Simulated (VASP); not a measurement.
# NaLiICl (P4/mmm) in VASP: further runs, part 2 of 2

VASP 6.6.1.

### 5 Single point, PBEsol (strain +0.080 along x and y, +0.040 along z)

INCAR reads:

```
SYSTEM = NaLiICl
ALGO = Normal
EDIFF = 1E-6
ENCUT = 520
GGA = PS
ISIF = 2
ISMEAR = 0
LASPH = .True.
LCHARG = .True.
LELF = .True.
LREAL = .False.
LVHAR = .True.
LWAVE = .False.
NBANDS = 20
NELM = 100
PREC = Accurate
SIGMA = 0.05
```

KPOINTS reads:

```
k-points
0
Gamma
  6 6 4
  0 0 0
```

POSCAR reads:

```
NaLiICl
1.0
    4.4189668800      0.0000000000      0.0000000000
    0.0000000000      4.4189668800      0.0000000000
    0.0000000000      0.0000000000      6.4639577600
Na Li I Cl
1 1 1 1
Direct
    0.5000000000      0.5000000000      0.5000000000
    0.0000000000      0.0000000000      0.0000000000
    0.5000000000      0.5000000000      0.0000000000
    0.0000000000      0.0000000000      0.5000000000
```

Run with:

```bash
$ cat potpaw_PBE.64/Na_pv/POTCAR potpaw_PBE.64/Li_sv/POTCAR potpaw_PBE.64/I/POTCAR potpaw_PBE.64/Cl/POTCAR > POTCAR
$ mpirun -np 1 vasp_std > vasp.out
```

Wall time 50 s (1 thread of Intel Xeon Platinum 8175M at 2.50GHz (Skylake/Cascade Lake), shared host); peak memory 0.28 GiB.

Results (log left out):

```
Free energy            : -12.6046 eV
Band gap on the k mesh : 3.66 eV (least direct gap 3.79 eV)
```

Levels at points of the mesh, in eV from the valence-band top:
```
           k point  band 10  band 11  band 12  band 13  band 14  band 15
(0.00, 0.00, 0.00)    -0.13    -0.13    -0.13     3.66     5.17     6.46
(0.50, 0.00, 0.00)    -0.77    -0.52     0.00     5.57     6.52     6.65
(0.50, 0.50, 0.00)    -0.82    -0.77    -0.53     4.64     5.79     6.53
(0.00, 0.00, 0.50)    -0.57    -0.30    -0.30     4.95     5.59     6.78
(0.50, 0.00, 0.50)    -0.43    -0.30     0.00     4.94     5.28     6.75
(0.50, 0.50, 0.50)    -1.12    -0.80    -0.68     5.33     7.12     7.19
```

Caveat: the cell differs from its parent crystal (strain +0.080 along x and y, +0.040 along z); the cutoff is under 1.25 times the usual one of these potentials, so pressure, stress and relaxed cells hold a basis-set (Pulay) error; the PAW data sets were made with another functional, which shifts forces and pressure a little; spin-orbit coupling is left out, which moves the levels of the heavy elements.

### 6 Single point, PBEsol (strain +0.080 along x and y, +0.080 along z)

INCAR reads:

```
ALGO     = Normal         # electronic algorithm
EDIFF    = 1E-6           # SCF threshold, eV
ENCUT    = 520            # plane-wave cutoff, eV
GGA      = PS             # functional
ISIF     = 2              # what is computed and relaxed
ISMEAR   = 0              # smearing method
LASPH    = True           # aspherical terms in the spheres
LCHARG   = False          # write CHGCAR
LREAL    = False          # projectors in reciprocal space
LWAVE    = False          # write WAVECAR
NBANDS   = 20             # bands
NELM     = 80             # most SCF steps
PREC     = Accurate       # precision mode
SIGMA    = 0.05           # smearing width, eV
```

KPOINTS reads:

```
k-points
0
Gamma
  6 6 4
```

Edit POSCAR of step 5 so:

```diff
@@ -4,3 +4,3 @@
     0.0000000000      4.4189668800      0.0000000000
-    0.0000000000      0.0000000000      6.4639577600
+    0.0000000000      0.0000000000      6.7125715200
 Na Li I Cl
```

Potentials or basis: VASP PAW PBE potentials, release 64 (Na_pv, Li_sv, I, Cl).

Run with:

```bash
$ cat potpaw_PBE.64/Na_pv/POTCAR potpaw_PBE.64/Li_sv/POTCAR potpaw_PBE.64/I/POTCAR potpaw_PBE.64/Cl/POTCAR > POTCAR
$ mpirun -np 1 vasp_std > vasp.out
```

OUTCAR:

```text
EDIFF = 1E-6
   ENCUT = 520
   GGA = PS
   ISIF = 2
   ISMEAR = 0
   LASPH = True
   LREAL = False
   NELM = 80
   PREC = Accurate

 ion  position               nearest neighbor table
   1  0.500  0.500  0.500-
   2  0.000  0.000  0.000-
   3  0.500  0.500  0.000-
   4  0.000  0.000  0.500-

  LATTYP: Found a simple tetragonal cell.
 ALAT       =     4.4189668800
 C/A-ratio  =     1.5190363952

  Lattice vectors:

 A1 = (   4.4189668800,   0.0000000000,   0.0000000000)
 A2 = (   0.0000000000,   4.4189668800,   0.0000000000)
 A3 = (   0.0000000000,   0.0000000000,   6.7125715200)

Analysis of symmetry for initial positions (statically):
=====================================================================
 Subroutine PRICEL returns:
 Original cell was already a primitive cell.

 Routine SETGRP: Setting up the symmetry group for a
 simple tetragonal supercell.

 Subroutine GETGRP returns: Found 16 space group operations
 (whereof 16 operations were pure point group operations)
 out of a pool of 16 trial point group operations.

The static configuration has the point symmetry D_4h.

Analysis of symmetry for dynamics (positions and initial velocities):
=====================================================================
 Subroutine PRICEL returns:
 Original cell was already a primitive cell.

 Routine SETGRP: Setting up the symmetry group for a
 simple tetragonal supercell.

 Subroutine GETGRP returns: Found 16 space group operations
 (whereof 16 operations were pure point group operations)
 out of a pool of 16 trial point group operations.

The dynamic configuration has the point symmetry D_4h.

 Subroutine INISYM returns: Found 16 space group operations
 (whereof 16 operations are pure point group operations),
 and found     1 'primitive' translations

----------------------------------------------------------------------------------------

                                     Primitive cell

  volume of cell :     131.0782

  direct lattice vectors                    reciprocal lattice vectors
     4.418966880  0.000000000  0.000000000     0.226297238  0.000000000  0.000000000
     0.000000000  4.418966880  0.000000000     0.000000000  0.226297238  0.000000000
     0.000000000  0.000000000  6.712571520     0.000000000  0.000000000  0.148974204

  length of vectors
     4.418966880  4.418966880  6.712571520     0.226297238  0.226297238  0.148974204

  position of ions in fractional coordinates (direct lattice)
     0.500000000  0.500000000  0.500000000
     0.000000000  0.000000000  0.000000000
     0.500000000  0.500000000  0.000000000
     0.000000000  0.000000000  0.500000000

  ion indices of the primitive-cell ions
   primitive index   ion index
                 1           1
                 2           2
                 3           3
                 4           4

----------------------------------------------------------------------------------------

 KPOINTS: k-points

Automatic generation of k-mesh.
 Grid dimensions read from file:
 generate k-points for:    6    6    4

 Generating k-lattice:

  Cartesian coordinates                     Fractional coordinates (reciprocal lattice)
     0.037716206  0.000000000  0.000000000     0.166666667  0.000000000  0.000000000
     0.000000000  0.037716206  0.000000000     0.000000000  0.166666667  0.000000000
     0.000000000  0.000000000  0.037243551     0.000000000  0.000000000  0.250000000

  Length of vectors
     0.037716206  0.037716206  0.037243551

  Shift w.r.t. Gamma in fractional coordinates (k-lattice)
     0.000000000  0.000000000  0.000000000

 Subroutine IBZKPT returns following result:
 ===========================================

 Found     30 irreducible k-points:

 Following reciprocal coordinates:
            Coordinates               Weight
  0.000000  0.000000  0.000000      1.000000
  0.166667  0.000000  0.000000      4.000000
  0.333333  0.000000  0.000000      4.000000
  0.500000  0.000000  0.000000      2.000000
  0.166667  0.166667  0.000000      4.000000
  0.333333  0.166667  0.000000      8.000000
[... 16 lines left out ...]
  0.333333  0.000000  0.500000      4.000000
  0.500000  0.000000  0.500000      2.000000
 [... further k-points ...]
   k-points           NKPTS =     30   k-points in BZ     NKDIM =     30   number of bands    NBANDS=     20
   number of dos      NEDOS =    301   number of ions     NIONS =      4
   total plane-waves  NPLWV =  64800
   dimension x,y,z NGX =    36 NGY =   36 NGZ =   50
   dimension x,y,z NGXF=    72 NGYF=   72 NGZF=  100
   ions per type =               1   1   1   1
   NGX,Y,Z   is equivalent  to a cutoff of  13.54, 13.54, 12.38 a.u.
   NGXF,Y,Z  is equivalent  to a cutoff of  27.09, 27.09, 24.77 a.u.
 SYSTEM =  unknown system
   PREC   = accura    normal or accurate (medium, high low for compatibility)
   ISTART =      0    job   : 0-new  1-cont  2-samecut
   ICHARG =      2    charge: 1-file 2-atom 10-const
   ISPIN  =      1    spin polarized calculation?
   LNONCOLLINEAR =      F non collinear calculations
   LSORBIT =      F    spin-orbit coupling
   LASPH  =      T    aspherical Exc in radial PAW
   ENCUT  =  520.0 eV  38.22 Ry    6.18 a.u.   8.22  8.22 12.48*2*pi/ulx,y,z
   NELM   =     80;   NELMIN=  2; NELMDL= -5     # of ELM steps
   EDIFF  = 0.1E-05   stopping-criterion for ELM
   LREAL  =      F    real-space projection
   EDIFFG = 0.1E-04   stopping-criterion for IOM
   NSW    =      0    number of steps for IOM
   IBRION =     -1    ionic relax: 0-MD 1-quasi-New 2-CG
   NFREE  =      0    steps in history (QN), initial steepest desc. (CG)
   ISIF   =      2    stress and relaxation
   ISYM   =      2    0-nonsym 1-usesym 2-fastsym
   POTIM  = 0.5000    time-step for ionic-motion
   TEBEG  =    0.0;   TEEND  =   0.0 temperature during run
   PSTRESS=    0.0 pullay stress
   NELECT =      24.0000    total number of electrons
   NUPDOWN=      -1.0000    fix difference up-down
   EMIN   =  10.00;   EMAX   =-10.00  energy-range for DOS
   EFERMI =   0.00;   METHOD = LEGACY
   ISMEAR =     0;   SIGMA  =   0.05  broadening in eV -4-tet -1-fermi 0-gaus
   EFERMI_NEDOS =   21; number of points for ismear=-14 and -15
   IALGO  =     38    algorithm
   IMIX   =      4    mixing-type and parameters
     AMIX     =   0.40;   BMIX     =  1.00
     AMIX_MAG =   1.60;   BMIX_MAG =  1.00
  volume/ion in A,a.u.               =      32.77       221.14
  Fermi-wavevector in a.u.,A,eV,Ry     =   0.929612  1.756712 11.757865  0.864179
  Thomas-Fermi vector in A             =   2.055913
   LORBIT       =      0    0 simple, 1 ext, 2 COOP (PROOUT), +10 PAW based schemes
   GGA     = PS    functional components
   LHFCALC =     F    Hartree Fock is set to
   AEXX    =    0.0000 exact exchange contribution
   IVDW    =     0    specifies the selected vdW correction
   LEPSILON=     F    determine dielectric tensor
   LRPA    =     F    only Hartree local field effects (RPA)
 non-spin polarized calculation
 Gauss-broadening in eV      SIGMA  =   0.05
  energy-cutoff  :      520.00
  volume of cell :      131.08
 maximum number of plane-waves:      3553
 NGX is ok and might be reduce to    36
   NGX = 17   NGY = 17   NGZ = 25

 number of electron      23.9999996 magnetization

 Free energy of the ion-electron system (eV)
  ---------------------------------------------------
  ext. energy  EPLUGINS =         0.00000000
  ---------------------------------------------------
  free energy    TOTEN  =       -12.52281672 eV

  energy without entropy =      -12.52281672  energy(sigma->0) =      -12.52281672

 E-fermi :  -0.4343     XC(G=0):  -7.1802

 val. band max:       -0.7880030582   @ k =   0.5000   0.0000   0.5000
 cond. band min:       2.7781431814   @ k =   0.0000   0.0000   0.0000
 fundamental gap:      3.5661462396
 Fermi energy:        -0.4342615739

 k-point     1 :       0.0000    0.0000    0.0000
  band No.  band energies     occupation
      1     -45.7095      2.00000
      2     -22.7745      2.00000
      3     -22.7420      2.00000
      4     -22.7420      2.00000
      5     -13.1577      2.00000
      6     -11.5812      2.00000
[... 12 lines left out ...]
     19       8.4173      0.00000
[... 513 lines left out ...]
      4     -22.7417      2.00000
      5     -13.1035      2.00000
      6     -11.4537      2.00000
[... 12 lines left out ...]
     19       7.4758      0.00000
     20       8.3339      0.00000

 [... further k-points ...]

------------------------ aborting loop because EDIFF is reached ----------------------------------------

  FORCE on cell =-STRESS in cart. coord.  units (eV):
  Direction    XX          YY          ZZ          XY          YZ          ZX
  --------------------------------------------------------------------------------------
  -------------------------------------------------------------------------------------
  Total       -3.0070602     -3.0070602     -2.2825358      0.0000000      0.0000000      0.0000000
  in kB      -36.7554958    -36.7554958    -27.8995856      0.0000000      0.0000000      0.0000000
  external PRESSURE =     -33.8035257 kB  Pullay stress =       0.0000000 kB

 VOLUME and BASIS-vectors are now :
 -----------------------------------------------------------------------------
  energy-cutoff  :      520.00
  volume of cell :      131.08
      direct lattice vectors                 reciprocal lattice vectors
     4.418966880  0.000000000  0.000000000     0.226297238  0.000000000  0.000000000
     0.000000000  4.418966880  0.000000000     0.000000000  0.226297238  0.000000000
     0.000000000  0.000000000  6.712571520     0.000000000  0.000000000  0.148974204

 POSITION                                       TOTAL-FORCE (eV/Angst)
 -----------------------------------------------------------------------------------
      2.20948      2.20948      3.35629         0.000000      0.000000      0.000000
      0.00000      0.00000      0.00000         0.000000      0.000000      0.000000
      2.20948      2.20948      0.00000         0.000000      0.000000      0.000000
      0.00000      0.00000      3.35629         0.000000      0.000000      0.000000
 -----------------------------------------------------------------------------------
    total drift:                                0.000000      0.000000      0.000000

  FREE ENERGIE OF THE ION-ELECTRON SYSTEM (eV)
  ---------------------------------------------------
  free  energy   TOTEN  =       -12.5228167180 eV

  energy  without entropy=      -12.5228167180  energy(sigma->0) =      -12.52281672
```

Wall time 60 s (1 thread of Intel Xeon Platinum 8175M at 2.50GHz (Skylake/Cascade Lake), shared host); peak memory 0.29 GiB.

What came out:

| Property | Result |
| --- | --- |
| Free energy | -12.5228 eV |
| Band gap on the k mesh | 3.57 eV (least direct gap 3.69 eV) |

Caveat: the cell differs from its parent crystal (strain +0.080 along x and y, +0.080 along z); the cutoff is under 1.25 times the usual one of these potentials, so pressure, stress and relaxed cells hold a basis-set (Pulay) error; the PAW data sets were made with another functional, which shifts forces and pressure a little; spin-orbit coupling is left out, which moves the levels of the heavy elements.

### 7 Summary

| cell | gap on the mesh (eV) |
| --- | --- |
| a = 4.255, b = 4.255, c = 6.464 Å, 4 atoms | 3.78 |
| a = 4.419, b = 4.419, c = 6.215 Å, 4 atoms | 3.77 |
| a = 4.255, b = 4.255, c = 6.713 Å, 4 atoms | 3.67 |
| a = 4.419, b = 4.419, c = 6.464 Å, 4 atoms | 3.66 |
| a = 4.419, b = 4.419, c = 6.713 Å, 4 atoms | 3.57 |

Alike in all rows: task single point; level PBEsol; potentials or basis VASP PAW PBE potentials, release 64 (Na_pv, Li_sv, I, Cl); no spin polarisation; k mesh 6 × 6 × 4; cutoff (eV) 520; smearing gaussian 0.05 eV.

Caveats: the cutoff is under 1.25 times the usual one of these potentials, so pressure, stress and relaxed cells hold a basis-set (Pulay) error; the PAW data sets were made with another functional, which shifts forces and pressure a little; spin-orbit coupling is left out, which moves the levels of the heavy elements.

Total energies depend on the potentials used, so only differences within one code and one set of settings carry meaning.
